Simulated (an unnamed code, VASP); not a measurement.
## HfSeS in two plane-wave programs

Aim: how closely do two programs agree when they are given the same cell, functional and k mesh? The cell is taken from a series of runs on this material, whose earlier steps may have relaxed, scaled, displaced or heated it; both programs get it as it stands.

Program: the unnamed code. Level of theory: plane waves, with VASP 6.6.1 beside it; PBEsol with D4. Results are calculated unless marked as measured.

## 1. Starting point

It takes space group P3m1 (No. 156, trigonal). The conventional cell has a = 3.625 Å, b = 3.625 Å, c = 5.874 Å, α = 90.00°, β = 90.00°, γ = 120.00°. Nearest to Hf lie 3 S at 2.52 Å and 3 Se at 2.65 Å. Nearest to Se lie 3 Hf at 2.65 Å. Nearest to S lie 3 Hf at 2.52 Å. Farther neighbours and most contacts between anions are not listed.

## 2. VASP: zone-centre phonons, PBEsol with D4

Second derivatives magnify differences that forces hide, and they need a tight electronic threshold.

Lines of VASP's logs that name or quote its potential files are left out.

Input file INCAR:

```
SYSTEM = HfSeS
PREC = Accurate
ENCUT = 500
EDIFF = 1E-08
NELM = 120
ISMEAR = -1
SIGMA = 0.1
LREAL = .FALSE.
ALGO = Normal
GGA = PS
IVDW = 13
NELECT = 22.12
NBANDS = 17
LASPH = .TRUE.
LORBIT = 11
LWAVE = .FALSE.
LCHARG = .FALSE.
ISIF = 2
IBRION = 6
NFREE = 2
POTIM = 0.015
NSW = 1
GGA_COMPAT = .FALSE.
KPAR = 2
```

Input file POSCAR:

```
HfSeS
1.0
    3.6245334484     -0.0000002826      0.0000000000
   -1.8122664794      3.1389381845      0.0000000000
    0.0000000000      0.0000000000      5.8735382465
Hf Se S
1 1 1
Direct
    0.0000000000      0.0000000000      0.9872428837
    0.3333333333      0.6666666667      0.2646622932
    0.6666666667      0.3333333333      0.7480948231
```

Input file KPOINTS:

```
Automatic mesh
0
Gamma
12 12 6
0 0 0
```

The projector-augmented-wave data sets are Hf_pv, Se and S (PBE family, release 64).

Started as:

```bash
$ mpirun -np 2 vasp_std
```

Numbers of over 12 decimals in the logs are rounded to 6 here.

The log of the run:

```text
[banner, memory and clock lines left out]
running    2 mpi-ranks, on    1 nodes
 distrk:  each k-point on    1 cores,    2 groups
 distr:  one band on    1 cores,    1 groups

 POSCAR found type information on POSCAR HfSeS
 POSCAR found :  3 types and       3 ions
|                                                                             |
|               ----> ADVICE to this user running VASP <----                  |
|                                                                             |
|     You enforced a specific xc type in the INCAR file but a different       |
|     [... a line on the potential file left out ...]
|     I HOPE YOU KNOW WHAT YOU ARE DOING!                                     |
|                                                                             |

 LDA part: xc-table for (Slater+PW92), standard interpolation
 POSCAR, INCAR and KPOINTS ok, starting setup
 FFT: planning ... GRIDC
 FFT: planning ... GRID_SOFT
 FFT: planning ... GRID
 WAVECAR not read
 entering main loop
       N       E                     dE             d eps       ncg     rms          rms(c)
DAV:   1     0.876939361777E+02    0.87694E+02   -0.10672E+04  3400   0.112E+03
DAV:   2    -0.190745761716E+02   -0.10677E+03   -0.10411E+03  4521   0.236E+02
DAV:   3    -0.238985770128E+02   -0.48240E+01   -0.48073E+01  4514   0.436E+01
DAV:   4    -0.239477885273E+02   -0.49212E-01   -0.49184E-01  4689   0.515E+00
DAV:   5    -0.239486249646E+02   -0.83644E-03   -0.83624E-03  4651   0.617E-01BRMIX: very serious problems
 the old and the new charge density differ
 old charge density:    22.00000 new   22.12000
BRMIX: very serious problems
 the old and the new charge density differ
 old charge density:    22.00000 new   22.12000
    0.510E+01
DAV:   6    -0.227126854259E+02    0.12359E+01   -0.35066E+00  3935   0.898E+00    0.364E+01
DAV:   7    -0.226497282136E+02    0.62957E-01   -0.13325E+00  4442   0.673E+00    0.307E+00
DAV:   8    -0.226068616968E+02    0.42867E-01   -0.17461E-01  3977   0.254E+00    0.168E+00
DAV:   9    -0.226033832557E+02    0.34784E-02   -0.26658E-02  4516   0.945E-01    0.482E-01
DAV:  10    -0.226035241385E+02   -0.14088E-03   -0.23620E-03  4203   0.272E-01    0.242E-01
DAV:  11    -0.226035667759E+02   -0.42637E-04   -0.17445E-04  4559   0.841E-02    0.222E-01
DAV:  12    -0.226035436660E+02    0.23110E-04   -0.67193E-05  4051   0.456E-02    0.407E-02
DAV:  13    -0.226035438162E+02   -0.15017E-06   -0.76265E-06  4604   0.159E-02    0.910E-03
DAV:  14    -0.226035437929E+02    0.23251E-07   -0.35801E-07  4479   0.381E-03    0.259E-03
DAV:  15    -0.226035437958E+02   -0.28792E-08   -0.44782E-08  4574   0.131E-03
   1 F= -.23128606E+02 E0= -.23118449E+02  d E =-.203149E-01
[... from here on, the cycles between the ionic steps are left out ...]
   2 F= -.23128041E+02 E0= -.23117875E+02  d E =-.203322E-01
   3 F= -.23128041E+02 E0= -.23117875E+02  d E =-.203322E-01
   5 F= -.23125890E+02 E0= -.23115648E+02  d E =-.204838E-01
   6 F= -.23128136E+02 E0= -.23117977E+02  d E =-.203188E-01
   7 F= -.23128136E+02 E0= -.23117977E+02  d E =-.203187E-01
   8 F= -.23127277E+02 E0= -.23117132E+02  d E =-.202908E-01
   9 F= -.23127513E+02 E0= -.23117338E+02  d E =-.203501E-01
  10 F= -.23128002E+02 E0= -.23117846E+02  d E =-.203132E-01
  11 F= -.23128002E+02 E0= -.23117846E+02  d E =-.203132E-01
  12 F= -.23126742E+02 E0= -.23116490E+02  d E =-.205051E-01
 Finite differences progress:
  Degree of freedom:   6/  6
  Displacement:        1/  2
  Total:              11/ 12
 bond charge predicted
       N       E                     dE             d eps       ncg     rms          rms(c)
DAV:   1    -0.226003463141E+02    0.13288E-02   -0.97209E-01  3403   0.452E+00    0.951E-01
DAV:   2    -0.226033345377E+02   -0.29882E-02   -0.38000E-02  4563   0.112E+00    0.500E-01
DAV:   3    -0.226031984931E+02    0.13604E-03   -0.74118E-04  4297   0.168E-01    0.218E-01
DAV:   4    -0.226031766408E+02    0.21852E-04   -0.16426E-04  4440   0.654E-02    0.725E-02
DAV:   5    -0.226031758538E+02    0.78698E-06   -0.11244E-05  4454   0.200E-02    0.191E-02
DAV:   6    -0.226031748317E+02    0.10221E-05   -0.20477E-06  4252   0.812E-03    0.125E-02
DAV:   7    -0.226031746665E+02    0.16522E-06   -0.13695E-06  3941   0.567E-03    0.402E-03
DAV:   8    -0.226031746433E+02    0.23177E-07   -0.23452E-07  4041   0.274E-03    0.122E-03
DAV:   9    -0.226031746570E+02   -0.13757E-07   -0.13092E-08  2382   0.773E-04    0.551E-04
DAV:  10    -0.226031746605E+02   -0.34925E-08   -0.29648E-09  1940   0.339E-04
  13 F= -.23128232E+02 E0= -.23118162E+02  d E =-.201402E-01
 Finite differences progress:
  Degree of freedom:   6/  6
  Displacement:        2/  2
  Total:              12/ 12
```

Parts of OUTCAR (step 2):

```text
NELECT = 22.12

 ion  position               nearest neighbor table
   1  0.000  0.000  0.987-   3 2.52   3 2.52   3 2.52   2 2.65   2 2.65   2 2.65
   2  0.333  0.667  0.265-   1 2.65   1 2.65   1 2.65
   3  0.667  0.333  0.748-   1 2.52   1 2.52   1 2.52

  LATTYP: Found a hexagonal cell.
 ALAT       =     3.6245334484
 C/A-ratio  =     1.6204949768

 Subroutine GETGRP returns: Found  6 space group operations
 (whereof  6 operations were pure point group operations)

The static configuration has the point symmetry C_3v.

 Found    100 irreducible k-points:

   k-points           NKPTS =    100   k-points in BZ     NKDIM =    100   number of bands    NBANDS=     17

   dimension x,y,z NGX =    28 NGY =   28 NGZ =   48
   dimension x,y,z NGXF=    56 NGYF=   56 NGZF=   96

   ENCUT  =  500.0 eV  36.75 Ry    6.06 a.u.   6.61  6.61 10.71*2*pi/ulx,y,z

 k-points in reciprocal lattice and weights: Automatic mesh
   0.00000000  0.00000000  0.00000000       0.001
   0.08333333  0.00000000  0.00000000       0.007
   0.16666667 -0.00000000  0.00000000       0.007
   0.25000000  0.00000000  0.00000000       0.007
   0.33333333  0.00000000  0.00000000       0.007
   0.41666667  0.00000000  0.00000000       0.007
   0.50000000  0.00000000  0.00000000       0.003
   0.08333333  0.08333333  0.00000000       0.007
   0.16666667  0.08333333  0.00000000       0.014
[...]
0.33333333  0.25000000  0.50000000       0.014
   0.33333333  0.33333333  0.50000000       0.002

 average (electrostatic) potential at core
       1 -38.5053       2 -53.5134       3 -87.2484

 E-fermi :   4.4728

 k-point     1 :       0.0000    0.0000    0.0000
  band No.  band energies     occupation
    ...
      7       0.9100      2.00000
      8       0.9100      2.00000
      9       3.7845      1.99795
     10       3.8831      1.99452
     11       3.8831      1.99452
     12       5.4342      0.00013
     13       5.4342      0.00013
     14       5.7596      0.00001
     15       8.5122      0.00000
     16       8.6783      0.00000
    ...

 k-point     2 :       0.0833    0.0000    0.0000
  band No.  band energies     occupation
    ...
      7       0.7825      2.00000
      8       0.9457      2.00000
      9       3.2174      1.99999
     10       3.6239      1.99959
     11       3.7615      1.99837
     12       5.4323      0.00014
     13       5.7119      0.00001
     14       5.9294      0.00000
     15       8.3257      0.00000
     16       8.6837      0.00000
    ...

 k-point     3 :       0.1667   -0.0000    0.0000
  band No.  band energies     occupation
    ...
      7       0.5031      2.00000
      8       1.0321      2.00000
      9       2.0208      2.00000
     10       3.1662      2.00000
     11       3.5281      1.99984
     12       5.2013      0.00137
     13       6.2034      0.00000
     14       6.2793      0.00000
     15       8.4505      0.00000
     16       8.7935      0.00000
    ...

  DFT-D4 for vdW energy calculation

  Edisp (eV):   -0.52506

  Total       0.49710     0.49710     0.98698     0.00000     0.00000     0.00000
  in kB      11.91844    11.91844    23.66370     0.00000     0.00000     0.00000
  external pressure =       15.83 kB  Pullay stress =        0.00 kB

  energy-cutoff  :      500.00
  volume of cell :       66.82
      direct lattice vectors                 reciprocal lattice vectors
     3.624533448 -0.000000283  0.000000000     0.275897590  0.159289519  0.000000000
    -1.812266479  3.138938185  0.000000000     0.000000025  0.318579082  0.000000000
     0.000000000  0.000000000  5.873538246     0.000000000  0.000000000  0.170255127

 POSITION                                       TOTAL-FORCE (eV/Angst)
 -----------------------------------------------------------------------------------
      0.00000      0.00000      5.79861        -0.000000      0.000000     -0.058980
      0.00000      2.09263      1.55450        -0.000000      0.000000     -0.039940
      1.81227      1.04631      4.37896         0.000000     -0.000000      0.098920
 -----------------------------------------------------------------------------------
    total drift:                                0.000000      0.000000      0.000178

  FREE ENERGIE OF THE ION-ELECTRON SYSTEM (eV)
  ---------------------------------------------------
  free  energy   TOTEN  =       -23.1282319861 eV

  energy  without entropy=      -23.1080917438  energy(sigma->0) =      -23.11816186

 Eigenvectors and eigenvalues of the dynamical matrix
 ----------------------------------------------------

   1 f  =    9.282499 THz    58.323662 2PiTHz  309.630842 cm-1    38.389314 meV
             X         Y         Z           dx          dy          dz
      0.000000  0.000000  5.798609    -0.000000    0.000000   -0.351526
      0.000000  2.092625  1.554504    -0.000000    0.000000   -0.066528
      1.812267  1.046313  4.393964     0.000000   -0.000000    0.933811

   2 f  =    6.817213 THz    42.833815 2PiTHz  227.397760 cm-1    28.193716 meV
             X         Y         Z           dx          dy          dz
      0.000000  0.000000  5.798609    -0.124061   -0.168896   -0.000000
      0.000000  2.092625  1.554504    -0.166638   -0.226860    0.000000
      1.812267  1.046313  4.393964     0.554348    0.754684   -0.000000

   3 f  =    6.817213 THz    42.833815 2PiTHz  227.397760 cm-1    28.193716 meV
             X         Y         Z           dx          dy          dz
      0.000000  0.000000  5.798609     0.168896   -0.124061    0.000000
      0.000000  2.092625  1.554504     0.226860   -0.166638   -0.000000
      1.812267  1.046313  4.393964    -0.754684    0.554348    0.000000

   4 f  =    6.751286 THz    42.419583 2PiTHz  225.198670 cm-1    27.921064 meV
             X         Y         Z           dx          dy          dz
      0.000000  0.000000  5.798609     0.000000   -0.000000   -0.509876
      0.000000  2.092625  1.554504     0.000000   -0.000000    0.850158
      1.812267  1.046313  4.393964    -0.000000    0.000000   -0.131371

   5 f  =    3.775838 THz    23.724287 2PiTHz  125.948386 cm-1    15.615603 meV
             X         Y         Z           dx          dy          dz
      0.000000  0.000000  5.798609    -0.345000   -0.469667    0.000000
      0.000000  2.092625  1.554504     0.476537    0.648735    0.000000
      1.812267  1.046313  4.393964     0.066038    0.089902    0.000000

   6 f  =    3.775838 THz    23.724287 2PiTHz  125.948386 cm-1    15.615603 meV
             X         Y         Z           dx          dy          dz
      0.000000  0.000000  5.798609     0.469667   -0.345000   -0.000000
      0.000000  2.092625  1.554504    -0.648735    0.476537    0.000000
      1.812267  1.046313  4.393964    -0.089902    0.066038   -0.000000

   7 f/i=    0.000585 THz     0.003674 2PiTHz    0.019504 cm-1     0.002418 meV
             X         Y         Z           dx          dy          dz
      0.000000  0.000000  5.798609    -0.000000   -0.000000   -0.785147
      0.000000  2.092625  1.554504    -0.000000   -0.000000   -0.522308
      1.812267  1.046313  4.393964    -0.000000   -0.000000   -0.332774

   8 f/i=    0.000673 THz     0.004226 2PiTHz    0.022434 cm-1     0.002781 meV
             X         Y         Z           dx          dy          dz
      0.000000  0.000000  5.798609    -0.671988    0.406083   -0.000000
      0.000000  2.092625  1.554504    -0.447038    0.270145   -0.000000
      1.812267  1.046313  4.393964    -0.284770    0.172086   -0.000000

   9 f/i=    0.000673 THz     0.004226 2PiTHz    0.022434 cm-1     0.002781 meV
             X         Y         Z           dx          dy          dz
      0.000000  0.000000  5.798609     0.406083    0.671988   -0.000000
      0.000000  2.092625  1.554504     0.270145    0.447038   -0.000000
      1.812267  1.046313  4.393964     0.172086    0.284770   -0.000000

 ELASTIC MODULI CONTR FROM IONIC RELAXATION (kBar)
 Direction    XX          YY          ZZ          XY          YZ          ZX
 --------------------------------------------------------------------------------
 XX        -463.5690   -266.6736   -609.9881     -0.0000    255.8449      0.0001
 YY        -266.6736   -463.5690   -609.9881     -0.0000   -255.8449     -0.0001
 ZZ        -609.9881   -609.9881  -1041.5051     -0.0000     -0.0000     -0.0000
 XY          -0.0000     -0.0000     -0.0000    -98.4477     -0.0001    255.8447
 YZ         255.8449   -255.8449     -0.0000     -0.0001   -679.5252     -0.0000
 ZX           0.0001     -0.0001     -0.0000    255.8447     -0.0000   -679.5243
 --------------------------------------------------------------------------------

 total charge
# of ion       s       p       d       tot
------------------------------------------
    1        0.314   6.522   1.529   8.366
    2        1.466   2.415   0.037   3.918
    3        1.337   2.414   0.000   3.751
--------------------------------------------------
tot          3.117  11.351   1.566  16.035

[... 3 further parts left out ...]
```

CONTCAR:

```
HfSeS
   1.00000000000000
     3.6245334483999998   -0.0000002826000000    0.0000000000000000
    -1.8122664794000001    3.1389381845000002    0.0000000000000000
     0.0000000000000000    0.0000000000000000    5.8735382464999999
  Hf              Se              S
     1     1     1
Direct
     0.0000000000000000    0.0000000000000000    0.9872428836999987
     0.3333333332999970    0.6666666667000030    0.2646622931999971
     0.6666666667000032    0.3333333332999971    0.7455409961952456
```

The cell is charged against a uniform background.

Levels, forces or a CONTCAR printed for this step are those of its last displaced cell, not of the structure at rest.

[end of part 1 of 2]

[Lines on the potential files, build, host, timing and source positions are cut from VASP's logs without a mark.]

[Logs are printed without paths, hosts, clocks, repeated set-up lines and the standing remarks that a program may print on its own settings, such as how far it seeks lower states.]

[Hosts, paths, dates, database ids (printed as entryN), source tags and the programs' standing remarks are cut or masked in the printed files.]

[VASP runs that did not converge can be left out without a line of their own.]
